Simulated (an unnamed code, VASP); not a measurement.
# Cross-check of CsCl between VASP and the unnamed code

Aim: how closely do two programs agree when they are given the same cell, functional and k mesh? The cell is taken from a series of runs on this material, whose earlier steps may have relaxed, scaled, displaced or heated it; both programs get it as it stands.

Main program and level: unnamed code; plane waves, with VASP 6.6.1 beside it; LDA.

## Step 1: The starting structure

Symmetry: Pm-3m, No. 221, cubic system. Conventional cell: a = 3.968 Å, b = 3.968 Å, c = 3.968 Å, α = 90.00°, β = 90.00°, γ = 90.00°. Nearest to Cs lie 8 Cl at 3.44 Å. Nearest to Cl lie 8 Cs at 3.44 Å. Farther neighbours and most contacts between anions are not listed.

Coordinates:

```cif
data_structure
_symmetry_space_group_name_H-M 'P 1'
_symmetry_Int_Tables_number 1
_cell_length_a 3.9680
_cell_length_b 3.9680
_cell_length_c 3.9680
_cell_angle_alpha 90.000
_cell_angle_beta 90.000
_cell_angle_gamma 90.000
_cell_volume 62.48
loop_
_atom_site_label
_atom_site_type_symbol
_atom_site_fract_x
_atom_site_fract_y
_atom_site_fract_z
_atom_site_occupancy
Cs1 Cs 0.00000 0.00000 0.00000 1
Cl2 Cl 0.50000 0.50000 0.50000 1
```

## Step 2: VASP: relaxation of cell and atoms, LDA

The relaxed volume is the usual yardstick between codes: in a stiff, nearly cubic crystal its relative difference is about their pressure difference at one cell divided by the bulk modulus.

Lines of VASP's logs that name or quote its potential files are left out.

Contents of INCAR:

```
SYSTEM = CsCl
PREC = Accurate
ENCUT = 500
EDIFF = 1E-07
NELM = 120
ISMEAR = 0
SIGMA = 0.02
LREAL = .FALSE.
ALGO = Normal
GGA = PW92
NBANDS = 14
LORBIT = 11
LWAVE = .FALSE.
LCHARG = .FALSE.
ISIF = 3
IBRION = 2
NSW = 80
EDIFFG = -0.005
LASPH = .TRUE.
GGA_COMPAT = .FALSE.
NELMIN = 4
EFERMI = MIDGAP
```

Contents of POSCAR:

```
CsCl
1.0
    3.9679830000      0.0000000000      0.0000000000
    0.0000000000      3.9679830000      0.0000000000
    0.0000000000      0.0000000000      3.9679830000
Cs Cl
1 1
Direct
    0.0000000000      0.0000000000      0.0000000000
    0.5000000000      0.5000000000      0.5000000000
```

Contents of KPOINTS:

```
Automatic mesh
0
Gamma
6 6 6
0 0 0
```

Potentials, in the order of the species: Cs_sv and Cl (LDA family, release 64).

The run is started by

```
$ mpirun -np 1 vasp_std
```

Output:

```text
[banner, memory and clock lines left out]
running    1 mpi-ranks, on    1 nodes
 distrk:  each k-point on    1 cores,    1 groups
 distr:  one band on    1 cores,    1 groups

 POSCAR found type information on POSCAR CsCl
 POSCAR found :  2 types and       2 ions
|                                                                             |
|               ----> ADVICE to this user running VASP <----                  |
|                                                                             |
|     You enforced a specific xc type in the INCAR file but a different       |
|     [... a line on the potential file left out ...]
|     I HOPE YOU KNOW WHAT YOU ARE DOING!                                     |
|                                                                             |

 LDA part: xc-table for (Slater(with rela. corr.)+PW92), standard interpolation
 POSCAR, INCAR and KPOINTS ok, starting setup
 FFT: planning ... GRIDC
 FFT: planning ... GRID_SOFT
 FFT: planning ... GRID
 WAVECAR not read
 entering main loop
       N       E                     dE             d eps       ncg     rms          rms(c)
DAV:   1     0.869740112026E+02    0.86974E+02   -0.68707E+03   560   0.975E+02
DAV:   2    -0.154219414283E+01   -0.88516E+02   -0.81168E+02   810   0.169E+02
DAV:   3    -0.761986111654E+01   -0.60777E+01   -0.60573E+01   764   0.489E+01
DAV:   4    -0.766889392657E+01   -0.49033E-01   -0.49028E-01   662   0.543E+00
DAV:   5    -0.766948033342E+01   -0.58641E-03   -0.58640E-03   740   0.597E-01    0.234E+00
DAV:   6    -0.735179508126E+01    0.31769E+00   -0.36846E-01   656   0.393E+00    0.165E+00
DAV:   7    -0.730956908630E+01    0.42226E-01   -0.10898E-01   706   0.195E+00    0.954E-01
DAV:   8    -0.730382018066E+01    0.57489E-02   -0.12253E-02   674   0.683E-01    0.117E-01
DAV:   9    -0.730332153689E+01    0.49864E-03   -0.89094E-04   692   0.202E-01    0.867E-02
DAV:  10    -0.730332951747E+01   -0.79806E-05   -0.11608E-04   602   0.759E-02    0.146E-02
DAV:  11    -0.730333126755E+01   -0.17501E-05   -0.94835E-06   662   0.210E-02    0.664E-03
DAV:  12    -0.730333051625E+01    0.75130E-06   -0.29332E-06   686   0.112E-02    0.143E-03
DAV:  13    -0.730333051623E+01    0.15234E-10   -0.12958E-07   488   0.249E-03
   1 F= -.73033305E+01 E0= -.73033305E+01  d E =-.730333E+01
 curvature:   0.00 expect dE= 0.000E+00 dE for cont linesearch  0.000E+00
 trial: gam= 0.00000 g(F)=  0.000E+00 g(S)=  0.195E-03 ort = 0.000E+00 (trialstep = 0.100E+01)
 search vector abs. value=  0.195E-03
 bond charge predicted
       N       E                     dE             d eps       ncg     rms          rms(c)
DAV:   1    -0.730482727857E+01   -0.14968E-02   -0.23118E-02   602   0.946E-01    0.195E-01
DAV:   2    -0.730367416318E+01    0.11531E-02   -0.17744E-03   572   0.243E-01    0.665E-02
DAV:   3    -0.730347037365E+01    0.20379E-03   -0.48878E-04   602   0.130E-01    0.349E-02
DAV:   4    -0.730345559826E+01    0.14775E-04   -0.26014E-05   632   0.335E-02    0.110E-02
DAV:   5    -0.730345487619E+01    0.72206E-06   -0.21846E-06   608   0.959E-03    0.448E-03
DAV:   6    -0.730345480532E+01    0.70871E-07   -0.10253E-07   346   0.219E-03
   2 F= -.73034548E+01 E0= -.73034548E+01  d E =-.124289E-03
 trial-energy change:   -0.000124  1 .order   -0.000122   -0.000195   -0.000049
 step:   1.2944(harm=  1.3351)  dis= 0.00000  next Energy=    -7.303462 (dE=-0.132E-03)
 bond charge predicted
       N       E                     dE             d eps       ncg     rms          rms(c)
DAV:   1    -0.730358358947E+01   -0.12871E-03   -0.20135E-03   602   0.279E-01    0.574E-02
DAV:   2    -0.730348372976E+01    0.99860E-04   -0.15366E-04   572   0.715E-02    0.195E-02
DAV:   3    -0.730346614198E+01    0.17588E-04   -0.42306E-05   602   0.383E-02    0.102E-02
DAV:   4    -0.730346486690E+01    0.12751E-05   -0.22522E-06   626   0.987E-03    0.323E-03
DAV:   5    -0.730346480337E+01    0.63534E-07   -0.17753E-07   400   0.283E-03
   3 F= -.73034648E+01 E0= -.73034648E+01  d E =-.134287E-03
 curvature:  -0.66 expect dE=-0.309E-06 dE for cont linesearch -0.309E-06
 trial: gam=-0.04670 g(F)=  0.209E-66 g(S)=  0.469E-06 ort = 0.956E-05 (trialstep = 0.106E+01)
 search vector abs. value=  0.123E-08
 reached required accuracy - stopping structural energy minimisation
```

Parts of OUTCAR (step 2):

```text
ion  position               nearest neighbor table
   1  0.000  0.000  0.000-
   2  0.500  0.500  0.500-

  LATTYP: Found a simple cubic cell.
 ALAT       =     3.9679830000

 Subroutine GETGRP returns: Found 48 space group operations
 (whereof 48 operations were pure point group operations)

The static configuration has the point symmetry O_h .

 Found     20 irreducible k-points:

   k-points           NKPTS =     20   k-points in BZ     NKDIM =     20   number of bands    NBANDS=     14

   dimension x,y,z NGX =    30 NGY =   30 NGZ =   30
   dimension x,y,z NGXF=    60 NGYF=   60 NGZF=   60

   ENCUT  =  500.0 eV  36.75 Ry    6.06 a.u.   7.23  7.23  7.23*2*pi/ulx,y,z

   NELECT =      16.0000    total number of electrons

 k-points in reciprocal lattice and weights: Automatic mesh
   0.00000000  0.00000000  0.00000000       0.005
   0.16666667  0.00000000  0.00000000       0.028
   0.33333333  0.00000000  0.00000000       0.028
   0.50000000  0.00000000  0.00000000       0.014
   0.16666667  0.16666667  0.00000000       0.056
   0.33333333  0.16666667  0.00000000       0.111
   0.50000000  0.16666667  0.00000000       0.056
   0.33333333  0.33333333  0.00000000       0.056
   0.50000000  0.33333333  0.00000000       0.056
[...]
0.50000000  0.50000000  0.33333333       0.028
   0.50000000  0.50000000  0.50000000       0.005

 average (electrostatic) potential at core
       1 -47.3411       2 -96.4503

 E-fermi :   2.6773

 k-point     1 :       0.0000    0.0000    0.0000
  band No.  band energies     occupation
    ...
      4      -5.4613      2.00000
      5      -5.4613      2.00000
      6       0.1888      2.00000
      7       0.1888      2.00000
      8       0.1888      2.00000
      9       5.1657      0.00000
     10       5.1657      0.00000
     11       5.5872      0.00000
     12      10.4913      0.00000
     13      10.4913      0.00000
    ...

 k-point     2 :       0.1667    0.0000    0.0000
  band No.  band energies     occupation
    ...
      4      -5.4073      2.00000
      5      -5.4073      2.00000
      6      -0.2662      2.00000
      7       0.0979      2.00000
      8       0.0979      2.00000
      9       5.3761      0.00000
     10       5.9198      0.00000
     11       6.3495      0.00000
     12      10.2520      0.00000
     13      10.2520      0.00000
    ...

 k-point     3 :       0.3333    0.0000    0.0000
  band No.  band energies     occupation
    ...
      4      -5.2935      2.00000
      5      -5.2935      2.00000
      6      -1.0001      2.00000
      7      -0.0938      2.00000
      8      -0.0938      2.00000
      9       5.9359      0.00000
     10       7.3550      0.00000
     11       8.2008      0.00000
     12      10.0201      0.00000
     13      10.0206      0.00000
    ...

  Total        0.0025466      0.0025466      0.0025466      0.0000000      0.0000000      0.0000000
  in kB        0.0649919      0.0649919      0.0649919      0.0000000      0.0000000      0.0000000
  external PRESSURE =       0.0649919 kB  Pullay stress =       0.0000000 kB

  energy-cutoff  :      500.00
  volume of cell :       62.78
      direct lattice vectors                 reciprocal lattice vectors
     3.974406718  0.000000000  0.000000000     0.251609881  0.000000000 -0.000000000
    -0.000000000  3.974406718  0.000000000    -0.000000000  0.251609881  0.000000000
     0.000000000 -0.000000000  3.974406718    -0.000000000 -0.000000000  0.251609881

 POSITION                                       TOTAL-FORCE (eV/Angst)
 -----------------------------------------------------------------------------------
      0.00000      0.00000      0.00000         0.000000      0.000000      0.000000
      1.98720      1.98720      1.98720        -0.000000     -0.000000      0.000000
 -----------------------------------------------------------------------------------
    total drift:                                0.000000      0.000000     -0.000000

  FREE ENERGIE OF THE ION-ELECTRON SYSTEM (eV)
  ---------------------------------------------------
  free  energy   TOTEN  =        -7.3034648034 eV

  energy  without entropy=       -7.3034648034  energy(sigma->0) =       -7.30346480

 reached required accuracy - stopping structural energy minimisation

 total charge
# of ion       s       p       d       tot
------------------------------------------
    1        1.832   4.683   0.046   6.560
    2        1.588   3.532   0.000   5.120
--------------------------------------------------
tot          3.420   8.215   0.046  11.681

[... 3 further parts left out ...]
```

## Step 3: unnamed code: relaxation of cell and atoms, LDA

Unnamed-code runs on norm-conserving files, of PseudoDojo where its log says so.

The same cell, functional (in two slightly different forms), mesh and smearing now go to the unnamed code.

Contents of input.yaml:

```yaml
crystal:
  lattice:
    - [3.9679830473, 0.0, 0.0]
    - [0.0, 3.9679830473, 0.0]
    - [0.0, 0.0, 3.9679830473]
  atoms:
    - { symbol: Cs, position: [0.0, 0.0, 0.0] }
    - { symbol: Cl, position: [0.5, 0.5, 0.5] }
kpoints:
  mp_grid: { grid: [6, 6, 6] }
hamiltonian:
  xc: lda
  pseudopotentials: { kind: nc, accuracy: standard }
scf:
  occupations: { method: gaussian, width: 0.02 }
output:
  forces: true
  stress: true
  eigenvalues: true
basis:
  ecutwfc: 653.073
relax:
  adjacent_minimum: "off"
  f_tol: 0.003
  max_steps: 80
  cell: { stress_tol: 0.03 }
```

The run is started by

```
$ dft run input.yaml --threads 2 --pin off --max-ram 4096MiB --backend cpu --events-out ev --progress --plain --runs-dir out
```

Output:

```text
Warning: basis.ecutwfc = 653.073 eV is below the records' recommended 761.918815 eV, and the density's cutoff is lower with it unless basis.ecutrho_ratio is high enough to keep the records' density cutoff: compare with a run at a higher cutoff
Engine: dft, aarch64-unknown-linux-gnu
Pseudopotentials: kind: nc
Pseudopotential: Cs, nc, valence charge 9, recommended cutoff 653.07327 eV (normal), Cs.nc.paw (PseudoDojo's, or run here from an input of PseudoDojo's; its table is named by hamiltonian.pseudopotentials.accuracy)
Pseudopotential: Cl, nc, valence charge 7, recommended cutoff 761.918815 eV (normal), Cl.nc.paw (PseudoDojo's, or run here from an input of PseudoDojo's; its table is named by hamiltonian.pseudopotentials.accuracy)
Functional definition: SPW92
  exchange = slater_x
  correlation = pw_c
Crystal: 2 atoms, lattice volume = 62.475 Å³
Basis set: ecut = 653.073 eV, 2373 PW (Γ)
Bands: 12, of which v1, the nominal top of the filled ones, is band 8 counted from 1 (7 counted from 0)
Symmetry: 48 space group operations
Space group: Pm-3m (ITA 221), of the structure as read, at distance tolerance 4.0e-5 Å
k-points: 20 of 216
Non-local potential: Cs, projectors of the file, l = 0: 2, l = 1: 2, l = 2: 2, l = 3: 2
Non-local potential: Cl, projectors of the file, l = 0: 2, l = 1: 2, l = 2: 2
Initial density: superposition of atomic densities (chi_scale 0.1, normalization cell, long waves kept (reshape's long-wave potential 0.00 eV rms))
Initial wavefunctions: pseudopotential atomic-orbital guess
Functional: x = slater, c = lda
SCF iter   1: F=—  HF=-1088.827212 eV  |F-HF|=—  |Δ(HF+E_count)|=         —  Δρ=4.08e-2  dr2=1.99e0  ethr=3.10e-3  ⟨swp⟩=10.9  Hψ=2191  notcnv=0
preconditioner: auto → none  [insulator: Δε(μ)=3.419 eV  Ē_g=11.740 eV  σ=0.020 eV  W_gap=1.00  n_scr=6 (ndim 8)  ℏωp=17.6 eV  f_vac=0.000  D(μ)=0.00/eV (n_scr^D=0)  ε∞_Penn≈3.2]
SCF iter   2: F=—  HF=-1088.141269 eV  |F-HF|=—  |Δ(HF+E_count)|=   6.86e-1  Δρ=1.29e-2  dr2=1.53e-1  ethr=3.10e-3  ⟨swp⟩=4.0  Hψ=734  notcnv=0
SCF iter   3: F=—  HF=-1088.094434 eV  |F-HF|=—  |Δ(HF+E_count)|=   4.68e-2  Δρ=2.94e-3  dr2=6.33e-3  ethr=9.53e-4  ⟨swp⟩=3.5  Hψ=614  notcnv=0
SCF iter   4: F=—  HF=-1088.093841 eV  |F-HF|=—  |Δ(HF+E_count)|=   5.93e-4  Δρ=6.93e-4  dr2=2.05e-4  ethr=3.95e-5  ⟨swp⟩=3.1  Hψ=526  notcnv=0
SCF iter   5: F=—  HF=-1088.093881 eV  |F-HF|=—  |Δ(HF+E_count)|=   3.98e-5  Δρ=7.68e-5  dr2=7.53e-6  ethr=1.28e-6  ⟨swp⟩=2.2  Hψ=324  notcnv=0
SCF iter   6: F=—  HF=-1088.093878 eV  |F-HF|=—  |Δ(HF+E_count)|=   2.50e-6  Δρ=1.74e-5  dr2=3.78e-7  ethr=4.70e-8  ⟨swp⟩=2.2  Hψ=313  notcnv=0
SCF iter   7: F=-1088.093878 eV  HF=-1088.093878 eV  |F-HF|=8.19e-9  |Δ(HF+E_count)|=   8.36e-8  Δρ=3.59e-6  dr2=9.67e-9  ethr=6.25e-10  ⟨swp⟩=7.7  Hψ=1510  notcnv=0
SCF 1 converged in 7 iterations: F = -1088.093878 eV  dr2 = 9.67e-9
relax step   1: F+E_penalty+E_count = -1088.09387798 eV  Δ(F+E_penalty+E_count) = +0.000e0 eV  max|allowed force component| = 1.305e-29 eV/Å  Δτ_max = 0.0000 Å  P = -0.000 GPa  Ω = 62.475 Å³  (7 SCF iters, dr2 threshold 1.00e-7 eV, accepted)
Initial density: handed on by an earlier stage of this run
Initial wavefunctions: pseudopotential atomic-orbital guess (no wavefunctions were taken with the density)
iter 1 solved again at ethr=1.70e-6 eV; its pass at ethr=3.10e-3 eV (dr2=2.71e-4 eV) is discarded
SCF iter   1: F=—  HF=-1088.093878 eV  |F-HF|=—  |Δ(HF+E_count)|=         —  Δρ=6.29e-6  dr2=2.32e-8  ethr=1.70e-6  ⟨swp⟩=3.3  Hψ=2859  notcnv=0
eigensolver tolerance schedule: the retry pair's looser diagonalisation over-reported the residual by 11709.19 of it (diagonalisation noise at an unbounded share of the residual, at the tolerance the schedule requests for it); recorded, not acted on — ethr = c·dr2/N_el stays at c = 1.0e-1
preconditioner: auto → none  [insulator: Δε(μ)=4.994 eV  Ē_g=12.208 eV  σ=0.020 eV  W_gap=1.00  n_scr=6 (ndim 8)  ℏωp=17.6 eV  f_vac=0.000  D(μ)=0.00/eV (n_scr^D=0)  ε∞_Penn≈3.1]
SCF iter   2: F=—  HF=-1088.093878 eV  |F-HF|=—  |Δ(HF+E_count)|=   2.40e-7  Δρ=1.67e-6  dr2=2.00e-9  ethr=1.45e-10  ⟨swp⟩=4.0  Hψ=622  notcnv=0
SCF iter   3: F=—  HF=-1088.093878 eV  |F-HF|=—  |Δ(HF+E_count)|=  7.13e-10  Δρ=6.90e-7  dr2=2.24e-10  ethr=1.25e-11  ⟨swp⟩=2.8  Hψ=396  notcnv=0
SCF iter   4: F=—  HF=-1088.093878 eV  |F-HF|=—  |Δ(HF+E_count)|=  8.48e-11  Δρ=2.06e-7  dr2=1.98e-11  ethr=1.40e-12  ⟨swp⟩=2.0  Hψ=313  notcnv=0
SCF iter   5: F=-1088.093878 eV  HF=-1088.093878 eV  |F-HF|=1.82e-12  |Δ(HF+E_count)|=  5.46e-12  Δρ=4.90e-8  dr2=1.95e-12  ethr=1.00e-12  ⟨swp⟩=7.4  Hψ=1288  notcnv=0
SCF 2 converged in 5 iterations: F = -1088.093878 eV  dr2 = 1.95e-12
relax step   2: F+E_penalty+E_count = -1088.09387799 eV  Δ(F+E_penalty+E_count) = -3.218e-9 eV  max|allowed force component| = 5.867e-30 eV/Å  Δτ_max = 0.0000 Å  P = -0.000 GPa  Ω = 62.475 Å³  stress off target by 1.82e-4 GPa  SCF on the basis re-selected at this cell (its energy is not comparable with the rows above)  (5 SCF iters)
basis re-selected at this cell: Δ(F+E_penalty+E_count) = -3.218e-9 eV, ΔP = -0.000 GPa vs the last step (what re-selecting the basis moved, of the pressure what is left beyond the Pulay correction that the steps carried, after the strain that the cell walked since its last selection, with what the two solves' SCF thresholds leave and, on support functions, any second-order correction that the steps lacked; it is no m [...]
SCF converged after 5 iterations
Free energy (F): -1088.093878 eV
Harris-Foulkes:  -1088.093878 eV  (|F-HF|=1.82e-12)
Internal energy: -1088.093878 eV  (E = F + TS)
E sigma→0 (E₀):  -1088.093878 eV
Fermi energy:    6.349940 eV
--- Per-component energies (eV) ---
  E_band       = -40.794985
  E_kinetic    = 293.683403
  E_local      = -493.675235  (includes V_loc(G=0)·N_el)
  E_nonlocal   = 153.601129
  E_hartree    = 120.912852
  E_xc         = -310.005666
  E_vxc        = -236.229957  (∫ρ·V_xc dr)
  E_ewald      = -852.610361
  E_smearing   = -0.000000  (= −TS)
  E_closure    = -0.000000  (closes the sum)
  Σ components = -1088.093878   (vs F -1088.093878, Δ=0.00e0)
--- Forces (eV/Å), atoms counted from 1 ---
  atom   1  Cs    -0.00000000     0.00000000     0.00000000
  atom   2  Cl     0.00000000    -0.00000000    -0.00000000
  max |Σ_I F_I| component: 1.14e-29 eV/Å
--- Stress (GPa, compression-positive) ---
       -0.000182       0.000000       0.000000
        0.000000      -0.000182       0.000000
        0.000000       0.000000      -0.000182
  P = ⅓ Tr σ = -0.0002 GPa (-0.002 kbar)
--- Band table (eV; the first three rows and the last of 20) ---
  k-point 0: bands = [... 4 lower, -1.7799, 3.8528, 3.8528, 3.8528, 8.8470, 8.8470, 9.2688, 14.1873]
  k-point 1: bands = [... 4 lower, -1.7249, 3.3959, 3.7624, 3.7624, 9.0553, 9.5937, 10.0345, 13.9155]
  k-point 2: bands = [... 4 lower, -1.6092, 2.6596, 3.5718, 3.5718, 9.6171, 11.0378, 11.8783, 13.3684]
  k-point 19: bands = [... 4 lower, -2.4912, 2.3657, 2.3657, 2.3657, 12.7208, 12.7208, 12.7208, 14.6568]
--- Relaxed structure (1 steps of the walk, 1 accepted, 1 SCFs on fresh bases) ---
  F+E_penalty+E_count = -1088.09387799 eV   max|allowed force component| = 5.867e-30 eV/Å   (the final SCF, on the basis selected at the relaxed cell)
  cell:  # Å, volume = 62.4755 Å³
    - [3.9679830473, 0.0, 0.0]
    - [0.0, 3.9679830473, 0.0]
    - [0.0, 0.0, 3.9679830473]
  atoms:
    - { symbol: Cs, position: [0.0, 0.0, 0.0] }
    - { symbol: Cl, position: [0.5, 0.5, 0.5] }
```

It took 4.2 s on 2 threads of Arm Neoverse N1, shared host; peak memory 0.3 GiB.

The column dr2 measures how far the density is from self-consistency, as an energy; F and HF (Harris–Foulkes) agree once it is small.

## Step 4: Comparison

Known differences besides the potentials themselves: the cutoff is 653.073 eV in the unnamed code and 500 eV in VASP; VASP's log shows a relativistic correction to its local exchange, the unnamed code's none; the unnamed code adds a Pulay correction to the stress that steers its cell, VASP none; the unnamed code's log warns that its cutoff lies below the recommended one. Total energies have different zeros and are not compared.

The two programs side by side:

| quantity | unnamed code | VASP | difference |
| --- | --- | --- | --- |
| volume (Å³) | 62.48 | 62.78 | -0.48 % |
| edge a after relaxation, in the typed setting (Å) | 3.968 | 3.974 | -0.16 % |

(Continued in part 2 of 2.)

[Lines on the potential files, build, host, timing and source positions are cut from VASP's logs without a mark.]

[Logs are printed without paths, hosts, clocks, repeated set-up lines and the standing remarks that a program may print on its own settings, such as how far it seeks lower states.]

[Hosts, paths, dates, database ids (printed as entryN), source tags and the programs' standing remarks are cut or masked in the printed files.]

[VASP runs that did not converge can be left out without a line of their own.]
